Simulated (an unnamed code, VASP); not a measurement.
# Cross-check of SiC (Moissanite 3C) between VASP and the unnamed code

Wanted: the spread between two codes on one cell, functional and k mesh. The cell is taken from a series of runs on this material, whose earlier steps may have relaxed, scaled, displaced or heated it; both programs get it as it stands.

Main program and level: unnamed code; plane waves, with VASP 6.6.1 beside it; PBE.

## Step 1: Starting point

The structure is trigonal, space group R3m (No. 160). The conventional cell has a = 3.128 Å, b = 3.128 Å, c = 7.571 Å, α = 90.00°, β = 90.00°, γ = 120.00°. C has 4 Si at 1.90 to 1.91 Å nearest. Si has 4 C at 1.90 to 1.91 Å nearest. Farther neighbours are not listed.

## Step 2: VASP: zone-centre phonons, PBE, pair 1

Second derivatives magnify differences that forces hide, and they need a tight electronic threshold.

Lines of VASP's logs that name or quote its potential files are left out.

The input, INCAR:

```
SYSTEM = SiC
PREC = Accurate
ENCUT = 600
EDIFF = 1E-08
NELM = 120
ISMEAR = 0
SIGMA = 0.01
LREAL = .FALSE.
ALGO = Normal
GGA = PE
NBANDS = 10
LORBIT = 11
LWAVE = .FALSE.
LCHARG = .FALSE.
ISIF = 2
IBRION = 8
LEPSILON = .TRUE.
LASPH = .TRUE.
GGA_COMPAT = .FALSE.
EFERMI = MIDGAP
KPAR = 2
```

The input, POSCAR:

```
SiC
1.0
   -0.0174448258      2.1943101136      2.1943101136
    2.1943101136     -0.0174448258      2.1943101136
    2.1943101136      2.1943101136     -0.0174448258
C Si
1 1
Direct
    0.7496489237      0.7496489237      0.7496489237
    0.0003510763      0.0003510763      0.0003510763
```

The input, KPOINTS:

```
Automatic mesh
0
Gamma
12 12 12
0 0 0
```

Potentials, in the order of the species: C and Si (PBE family, release 64).

The run is started by

```bash
$ mpirun -np 2 vasp_std
```

Numbers of over 12 decimals in the logs are rounded to 6 here.

Output:

```text
[banner, memory and clock lines left out]
running    2 mpi-ranks, on    1 nodes
 distrk:  each k-point on    1 cores,    2 groups
 distr:  one band on    1 cores,    1 groups

 POSCAR found type information on POSCAR C Si
 POSCAR found :  2 types and       2 ions
 LDA part: xc-table for (Slater+PW92), standard interpolation
 POSCAR, INCAR and KPOINTS ok, starting setup
 FFT: planning ... GRIDC
 FFT: planning ... GRID_SOFT
 FFT: planning ... GRID
 WAVECAR not read
 entering main loop
       N       E                     dE             d eps       ncg     rms          rms(c)
DAV:   1     0.543881687063E+01    0.54388E+01   -0.43210E+03  3908   0.759E+02
DAV:   2    -0.161357765872E+02   -0.21575E+02   -0.20357E+02  4986   0.117E+02
DAV:   3    -0.168172323598E+02   -0.68146E+00   -0.68020E+00  4530   0.183E+01
DAV:   4    -0.168201512369E+02   -0.29189E-02   -0.29186E-02  4374   0.148E+00
DAV:   5    -0.168201658719E+02   -0.14635E-04   -0.14635E-04  4372   0.983E-02    0.847E+00
DAV:   6    -0.151030551361E+02    0.17171E+01   -0.67069E+00  3956   0.123E+01    0.371E+00
DAV:   7    -0.150621082179E+02    0.40947E-01   -0.33371E-01  4524   0.361E+00    0.172E+00
DAV:   8    -0.150546372447E+02    0.74710E-02   -0.20069E-02  3914   0.102E+00    0.164E-01
DAV:   9    -0.150547782129E+02   -0.14097E-03   -0.15292E-03  5076   0.237E-01    0.111E-01
DAV:  10    -0.150548912186E+02   -0.11301E-03   -0.22781E-04  4162   0.996E-02    0.248E-02
DAV:  11    -0.150548938820E+02   -0.26634E-05   -0.42218E-05  4376   0.359E-02    0.611E-03
DAV:  12    -0.150548942404E+02   -0.35840E-06   -0.16434E-06  4094   0.879E-03    0.100E-03
DAV:  13    -0.150548943047E+02   -0.64318E-07   -0.99593E-08  4242   0.243E-03    0.108E-03
DAV:  14    -0.150548943119E+02   -0.71367E-08   -0.43906E-09  2196   0.458E-04
   1 F= -.15054894E+02 E0= -.15054894E+02  d E =0.000000E+00
 Linear response reoptimize wavefunctions to high precision
DAV:   1    -0.150548943069E+02    0.49698E-08   -0.21140E-09  4630   0.282E-04
DAV:   2    -0.150548943069E+02    0.12506E-11   -0.22676E-11  1996   0.418E-05
 Linear response G [H, r] |phi>, progress :
  Direction:   1
       N       E                     dE             d eps       ncg     rms
RMM:   1    -0.388091501180E+02   -0.38809E+02   -0.24552E+01  9703   0.439E+01
RMM:   2    -0.305730956361E+02    0.82361E+01   -0.22717E+00  6076   0.114E+01
RMM:   3    -0.305886130685E+02   -0.15517E-01   -0.13962E-02  6233   0.114E+00
RMM:   4    -0.305895559173E+02   -0.94285E-03    0.12224E-03  6624   0.135E-01
RMM:   5    -0.305896936145E+02   -0.13770E-03    0.18814E-04  6531   0.180E-02
RMM:   6    -0.305897109562E+02   -0.17342E-04    0.22179E-05  6891   0.255E-03
RMM:   7    -0.305897127322E+02   -0.17760E-05    0.47365E-06  6473   0.410E-04
RMM:   8    -0.305897130156E+02   -0.28336E-06    0.28042E-06  5635   0.950E-05
RMM:   9    -0.305897129468E+02    0.68772E-07    0.35201E-06  4868   0.580E-05
RMM:  10    -0.305897126773E+02    0.26954E-06    0.59817E-06  4306   0.566E-05
RMM:  11    -0.305897126836E+02   -0.63223E-08   -0.63176E-06  3562   0.569E-05
RMM:  12    -0.305897125905E+02    0.93026E-07   -0.16980E-06  2594   0.570E-05
 Linear response G [H, r] |phi>, progress :
  Direction:   2
       N       E                     dE             d eps       ncg     rms
RMM:   1    -0.386991045849E+02   -0.38699E+02   -0.52879E+01  9888   0.418E+01
RMM:   2    -0.326529113040E+02    0.60462E+01   -0.13836E+00  6019   0.991E+00
RMM:   3    -0.326876818109E+02   -0.34771E-01    0.58983E-03  6232   0.945E-01
RMM:   4    -0.326895538735E+02   -0.18721E-02    0.20594E-03  6588   0.109E-01
RMM:   5    -0.326897516941E+02   -0.19782E-03    0.28816E-04  6536   0.143E-02
RMM:   6    -0.326897765610E+02   -0.24867E-04    0.44234E-05  6920   0.205E-03
RMM:   7    -0.326897791054E+02   -0.25443E-05    0.18979E-05  6437   0.354E-04
RMM:   8    -0.326897795658E+02   -0.46048E-06    0.15015E-05  5550   0.107E-04
RMM:   9    -0.326897796148E+02   -0.48947E-07    0.13570E-05  4904   0.811E-05
RMM:  10    -0.326897799149E+02   -0.30012E-06    0.37581E-06  4374   0.803E-05
RMM:  11    -0.326897804727E+02   -0.55776E-06   -0.16265E-05  3599   0.811E-05
RMM:  12    -0.326897789552E+02    0.15174E-05    0.19307E-05  2579   0.813E-05
 Linear response G [H, r] |phi>, progress :
  Direction:   3
       N       E                     dE             d eps       ncg     rms
RMM:   1    -0.278726130742E+02   -0.27873E+02    0.68877E+01  9551   0.430E+01
RMM:   2    -0.241258943619E+02    0.37467E+01   -0.21202E+00  6024   0.108E+01
RMM:   3    -0.241337163433E+02   -0.78220E-02   -0.21042E-02  6213   0.110E+00
RMM:   4    -0.241339762867E+02   -0.25994E-03    0.33841E-04  6639   0.133E-01
RMM:   5    -0.241340370136E+02   -0.60727E-04    0.81978E-05  6498   0.184E-02
RMM:   6    -0.241340451043E+02   -0.80907E-05    0.92300E-06  6863   0.272E-03
RMM:   7    -0.241340459487E+02   -0.84439E-06    0.53406E-07  6380   0.472E-04
RMM:   8    -0.241340460678E+02   -0.11911E-06   -0.93306E-07  5671   0.128E-04
RMM:   9    -0.241340460776E+02   -0.98454E-08   -0.60800E-07  4804   0.832E-05
RMM:  10    -0.241340460790E+02   -0.14276E-08   -0.95513E-07  4334   0.808E-05
RMM:  11    -0.241340460865E+02   -0.74358E-08    0.30981E-06  3694   0.814E-05
RMM:  12    -0.241340460794E+02    0.70739E-08   -0.22953E-06  2747   0.814E-05
[...]
RMM:   3    -0.366389246601E+00    0.58870E-02   -0.46893E-03 15463   0.420E-01    0.531E-01
RMM:   4    -0.382996989795E+00   -0.16608E-01   -0.60421E-03 15444   0.491E-01    0.875E-02
RMM:   5    -0.386915914171E+00   -0.39189E-02   -0.16743E-04 15517   0.956E-02    0.129E-02
RMM:   6    -0.387125508588E+00   -0.20959E-03   -0.23717E-06 16205   0.119E-02    0.620E-03
RMM:   7    -0.387266139743E+00   -0.14063E-03   -0.78251E-07 15685   0.712E-03    0.445E-04
RMM:   8    -0.387276147868E+00   -0.10008E-04   -0.23776E-08 16866   0.787E-04    0.227E-04
RMM:   9    -0.387275797470E+00    0.35040E-06   -0.44286E-09 16108   0.376E-04    0.730E-05
RMM:  10    -0.387276389765E+00   -0.59229E-06   -0.67426E-10 14053   0.669E-05    0.130E-05
RMM:  11    -0.387276451809E+00   -0.62044E-07   -0.15390E-10  7656   0.316E-05    0.103E-06
 change of polarisation eV/A/(eV/A) component  1 :     0.717     0.099    -0.106
 dielectric tensor                  component  1 :     7.067     0.835    -0.900
 Linear response to external field, progress :
  Direction:   2
       N       E                     dE             d eps       ncg     rms          rms(c)
RMM:   1    -0.363142320163E+00   -0.36314E+00   -0.14597E+00 22060   0.258E+00
RMM:   2    -0.372276331819E+00   -0.91340E-02   -0.27841E-03 15274   0.376E-01    0.892E-01
RMM:   3    -0.366389248214E+00    0.58871E-02   -0.46890E-03 15459   0.420E-01    0.531E-01
RMM:   4    -0.382996068584E+00   -0.16607E-01   -0.60407E-03 15444   0.491E-01    0.875E-02
RMM:   5    -0.386914516105E+00   -0.39184E-02   -0.16728E-04 15518   0.956E-02    0.129E-02
RMM:   6    -0.387124656290E+00   -0.21014E-03   -0.23879E-06 16212   0.119E-02    0.621E-03
RMM:   7    -0.387265396342E+00   -0.14074E-03   -0.77678E-07 15669   0.712E-03    0.445E-04
RMM:   8    -0.387275637884E+00   -0.10242E-04   -0.14731E-08 16860   0.797E-04    0.227E-04
RMM:   9    -0.387275299663E+00    0.33822E-06   -0.25368E-10 16126   0.376E-04    0.729E-05
RMM:  10    -0.387275890314E+00   -0.59065E-06    0.21344E-09 14077   0.671E-05    0.129E-05
RMM:  11    -0.387275952500E+00   -0.62186E-07    0.10687E-09  7615   0.318E-05    0.102E-06
 change of polarisation eV/A/(eV/A) component  2 :     0.044     0.717    -0.052
 dielectric tensor                  component  2 :     0.372     7.067    -0.439
 Linear response to external field, progress :
  Direction:   3
       N       E                     dE             d eps       ncg     rms          rms(c)
RMM:   1    -0.363145509076E+00   -0.36315E+00   -0.14597E+00 22057   0.258E+00
RMM:   2    -0.372276323530E+00   -0.91308E-02   -0.27827E-03 15274   0.376E-01    0.892E-01
RMM:   3    -0.366389268579E+00    0.58871E-02   -0.46891E-03 15462   0.420E-01    0.531E-01
RMM:   4    -0.382996782039E+00   -0.16608E-01   -0.60423E-03 15443   0.491E-01    0.875E-02
RMM:   5    -0.386915549469E+00   -0.39188E-02   -0.16745E-04 15517   0.956E-02    0.129E-02
RMM:   6    -0.387125244451E+00   -0.20969E-03   -0.23126E-06 16206   0.119E-02    0.620E-03
RMM:   7    -0.387265909293E+00   -0.14066E-03   -0.77976E-07 15679   0.712E-03    0.445E-04
RMM:   8    -0.387275965320E+00   -0.10056E-04   -0.33828E-08 16872   0.789E-04    0.227E-04
RMM:   9    -0.387275617308E+00    0.34801E-06   -0.53361E-09 16106   0.376E-04    0.730E-05
RMM:  10    -0.387276208724E+00   -0.59142E-06   -0.12091E-09 14082   0.670E-05    0.129E-05
RMM:  11    -0.387276271498E+00   -0.62773E-07    0.12686E-10  7606   0.317E-05    0.103E-06
 change of polarisation eV/A/(eV/A) component  3 :     0.098    -0.106     0.717
 dielectric tensor                  component  3 :     0.827    -0.893     7.067
 Linear response DOF=           2
 Linear response progress:
  Degree of freedom:   1/  2
       N       E                     dE             d eps       ncg     rms          rms(c)
RMM:   1    -0.125188173199E+00   -0.12519E+00    0.67216E-02 21162   0.206E+00
RMM:   2    -0.122742811836E+00    0.24454E-02   -0.22751E-03 14587   0.392E-01    0.188E-01
RMM:   3    -0.122972089425E+00   -0.22928E-03   -0.62826E-04 14396   0.159E-01    0.946E-02
RMM:   4    -0.124042440797E+00   -0.10704E-02   -0.49638E-04 14358   0.135E-01    0.192E-02
RMM:   5    -0.124028697497E+00    0.13743E-04   -0.63401E-06 15348   0.226E-02    0.177E-03
RMM:   6    -0.124034481719E+00   -0.57842E-05   -0.56923E-08 15935   0.234E-03    0.969E-04
RMM:   7    -0.124029453638E+00    0.50281E-05    0.44906E-08 15651   0.872E-04    0.831E-05
RMM:   8    -0.124030306648E+00   -0.85301E-06   -0.12565E-08 16361   0.135E-04    0.336E-05
RMM:   9    -0.124030179385E+00    0.12726E-06   -0.18742E-08 16214   0.509E-05    0.590E-06
RMM:  10    -0.124030224902E+00   -0.45518E-07   -0.10621E-08 16718   0.123E-05    0.307E-06
RMM:  11    -0.124030236594E+00   -0.11692E-07    0.15393E-08 14781   0.766E-06    0.486E-07
RMM:  12    -0.124030231820E+00    0.47748E-08   -0.17384E-08 12090   0.320E-06    0.123E-07
 first order change of Fermi-energy  -0.15365E+01
 force on displaced ion       1 direction 1 : -17.837  -0.236  -0.236
 Born effective charge ion    1 direction 1 :  -2.671   0.004   0.004
 Linear response progress:
  Degree of freedom:   2/  2
       N       E                     dE             d eps       ncg     rms          rms(c)
RMM:   1    -0.158477235446E-01   -0.15848E-01   -0.45719E-03 23083   0.858E-01
RMM:   2    -0.139233737378E-01    0.19243E-02   -0.72980E-04 14651   0.194E-01    0.120E-01
RMM:   3    -0.138025347572E-01    0.12084E-03    0.21354E-05 14965   0.469E-02    0.697E-02
RMM:   4    -0.138247780990E-01   -0.22243E-04    0.31750E-05 14934   0.520E-02    0.844E-03
RMM:   5    -0.138099081861E-01    0.14870E-04    0.56153E-06 15382   0.105E-02    0.188E-03
RMM:   6    -0.138055558346E-01    0.43524E-05    0.18559E-06 15629   0.164E-03    0.858E-04
RMM:   7    -0.138038763130E-01    0.16795E-05    0.56299E-07 15642   0.481E-04    0.160E-04
RMM:   8    -0.138036072301E-01    0.26908E-06    0.57780E-08 15923   0.146E-04    0.313E-05
RMM:   9    -0.138036864899E-01   -0.79260E-07   -0.47950E-08 16065   0.497E-05    0.724E-06
RMM:  10    -0.138036617451E-01    0.24745E-07   -0.51876E-08 16577   0.826E-06    0.261E-06
RMM:  11    -0.138036595386E-01    0.22065E-08   -0.29441E-08 14399   0.477E-06    0.340E-07
 first order change of Fermi-energy   0.15370E+01
 force on displaced ion       2 direction 1 : -17.836  -0.237  -0.237
 Born effective charge ion    2 direction 1 :   2.670  -0.004  -0.004
 Born effective charges drift removed
 Linear response finished
```

Parts of OUTCAR (step 2):

```text
ion  position               nearest neighbor table
   1  0.750  0.750  0.750-   2 1.90   2 1.91   2 1.91   2 1.91
   2  0.000  0.000  0.000-   1 1.90   1 1.91   1 1.91   1 1.91

  LATTYP: Found a trigonal (rhomboedric) cell.
 ALAT       =     3.1032721555
 COS(alpha) =     0.4920344235

 Subroutine GETGRP returns: Found  6 space group operations
 (whereof  6 operations were pure point group operations)

The static configuration has the point symmetry C_3v.

 Found    189 irreducible k-points:

   k-points           NKPTS =    189   k-points in BZ     NKDIM =    189   number of bands    NBANDS=     10

   dimension x,y,z NGX =    28 NGY =   28 NGZ =   28
   dimension x,y,z NGXF=    56 NGYF=   56 NGZF=   56

   ENCUT  =  600.0 eV  44.10 Ry    6.64 a.u.   6.20  6.20  6.20*2*pi/ulx,y,z

   NELECT =       8.0000    total number of electrons

 k-points in reciprocal lattice and weights: Automatic mesh
   0.00000000  0.00000000  0.00000000       0.001
   0.08333333  0.00000000  0.00000000       0.003
   0.16666667  0.00000000  0.00000000       0.003
   0.25000000 -0.00000000 -0.00000000       0.003
   0.33333333  0.00000000  0.00000000       0.003
   0.41666667 -0.00000000 -0.00000000       0.003
   0.50000000 -0.00000000 -0.00000000       0.002
   0.08333333  0.08333333 -0.00000000       0.003
   0.16666667  0.08333333 -0.00000000       0.007
[...]
-0.41666667  0.50000000  0.41666667       0.003
   0.50000000  0.50000000  0.50000000       0.001

 average (electrostatic) potential at core
       1 -45.2499       2 -80.8243

  Total       -0.5121404     -0.5121404     -0.5121404      0.2456618      0.2456618      0.2456618
  in kB      -38.3731462    -38.3731462    -38.3731462     18.4067006     18.4067006     18.4067006
  external PRESSURE =     -38.3731462 kB  Pullay stress =       0.0000000 kB

  energy-cutoff  :      600.00
  volume of cell :       21.38
      direct lattice vectors                 reciprocal lattice vectors
    -0.017444826  2.194310114  2.194310114    -0.225162631  0.226967025  0.226967025
     2.194310114 -0.017444826  2.194310114     0.226967025 -0.225162631  0.226967025
     2.194310114  2.194310114 -0.017444826     0.226967025  0.226967025 -0.225162631

 POSITION                                       TOTAL-FORCE (eV/Angst)
 -----------------------------------------------------------------------------------
      3.27685      3.27685      3.27685         0.000151      0.000151      0.000151
      0.00153      0.00153      0.00153        -0.000151     -0.000151     -0.000151
 -----------------------------------------------------------------------------------
    total drift:                                0.000016      0.000016      0.000016

 MACROSCOPIC STATIC DIELECTRIC TENSOR (including local field effects in DFT)
 ------------------------------------------------------
           7.067039    -0.032953    -0.032953
          -0.032953     7.067039    -0.032953
          -0.032953    -0.032953     7.067039
 ------------------------------------------------------

 PIEZOELECTRIC TENSOR (including local field effects)  for field in x, y, z        (C/m^2)
          XX          YY          ZZ          XY          YZ          ZX
  --------------------------------------------------------------------------------
  x     0.01283    -0.00956    -0.00956    -0.00278     0.97369    -0.00278
  y    -0.00956     0.01283    -0.00956    -0.00278    -0.00278     0.97369
  z    -0.00956    -0.00956     0.01283     0.97369    -0.00278    -0.00278

 BORN EFFECTIVE CHARGES (including local field effects) (in |e|, cummulative output)
 ---------------------------------------------------------------------------------
 ion    1
    1    -2.67062     0.00381     0.00381
    2     0.00381    -2.67062     0.00381
    3     0.00381     0.00381    -2.67062
 ion    2
    1     2.67062    -0.00381    -0.00381
    2    -0.00381     2.67062    -0.00381
    3    -0.00381    -0.00381     2.67062

 Eigenvectors and eigenvalues of the dynamical matrix
 ----------------------------------------------------

   1 f  =   23.063011 THz   144.909174 2PiTHz  769.299249 cm-1    95.380908 meV
             X         Y         Z           dx          dy          dz
      3.276847  3.276847  3.276847    -0.483196   -0.483196   -0.483196
      0.001535  0.001535  0.001535     0.315998    0.315998    0.315998

   2 f  =   22.611801 THz   142.074138 2PiTHz  754.248506 cm-1    93.514854 meV
             X         Y         Z           dx          dy          dz
      3.276847  3.276847  3.276847     0.320226    0.362699   -0.682925
      0.001535  0.001535  0.001535    -0.209397   -0.237170    0.446567

   3 f  =   22.611801 THz   142.074138 2PiTHz  754.248506 cm-1    93.514854 meV
             X         Y         Z           dx          dy          dz
      3.276847  3.276847  3.276847     0.603691   -0.579170   -0.024522
      0.001535  0.001535  0.001535    -0.394755    0.378721    0.016035

   4 f/i=    0.000193 THz     0.001213 2PiTHz    0.006441 cm-1     0.000799 meV
             X         Y         Z           dx          dy          dz
      3.276847  3.276847  3.276847    -0.315998   -0.315998   -0.315998
      0.001535  0.001535  0.001535    -0.483196   -0.483196   -0.483196

   5 f/i=    0.000932 THz     0.005857 2PiTHz    0.031096 cm-1     0.003855 meV
             X         Y         Z           dx          dy          dz
      3.276847  3.276847  3.276847    -0.230936   -0.215833    0.446769
      0.001535  0.001535  0.001535    -0.353166   -0.330069    0.683235

   6 f/i=    0.000932 THz     0.005857 2PiTHz    0.031096 cm-1     0.003855 meV
             X         Y         Z           dx          dy          dz
      3.276847  3.276847  3.276847    -0.382554    0.391273   -0.008720
      0.001535  0.001535  0.001535    -0.585031    0.598366   -0.013335

 MACROSCOPIC STATIC DIELECTRIC TENSOR IONIC CONTRIBUTION
 ------------------------------------------------------
           3.385268    -0.053859    -0.053859
          -0.053859     3.385268    -0.053859
          -0.053859    -0.053859     3.385268
 ------------------------------------------------------

 ELASTIC MODULI CONTR FROM IONIC RELAXATION (kBar)
 Direction    XX          YY          ZZ          XY          YZ          ZX
 --------------------------------------------------------------------------------
 XX          -1.0570     -1.0395     -1.0395     -7.8081     -9.4568     -7.8522
 YY          -1.0395     -1.0570     -1.0395     -7.8522     -7.8081     -9.4568
 ZZ          -1.0395     -1.0395     -1.0570     -9.4568     -7.8522     -7.8081
 XY          -7.8081     -7.8522     -9.4568   -167.6260    -16.7716    -16.7716
 YZ          -9.4568     -7.8081     -7.8522    -16.7716   -167.6260    -16.7716
 ZX          -7.8522     -9.4568     -7.8081    -16.7716    -16.7716   -167.6260
 --------------------------------------------------------------------------------

 PIEZOELECTRIC TENSOR IONIC CONTR  for field in x, y, z        (C/m^2)
          XX          YY          ZZ          XY          YZ          ZX
  --------------------------------------------------------------------------------
  x    -0.03667    -0.02936    -0.02936    -0.01963    -0.70640    -0.03803
  y    -0.02936    -0.03667    -0.02936    -0.03803    -0.01963    -0.70640
  z    -0.02936    -0.02936    -0.03667    -0.70640    -0.03803    -0.01963
```

[end of part 1 of 2]

[Lines on the potential files, build, host, timing and source positions are cut from VASP's logs without a mark.]

[Logs are printed without paths, hosts, clocks, repeated set-up lines and the standing remarks that a program may print on its own settings, such as how far it seeks lower states.]

[Hosts, paths, dates, database ids (printed as entryN), source tags and the programs' standing remarks are cut or masked in the printed files.]

[VASP runs that did not converge can be left out without a line of their own.]
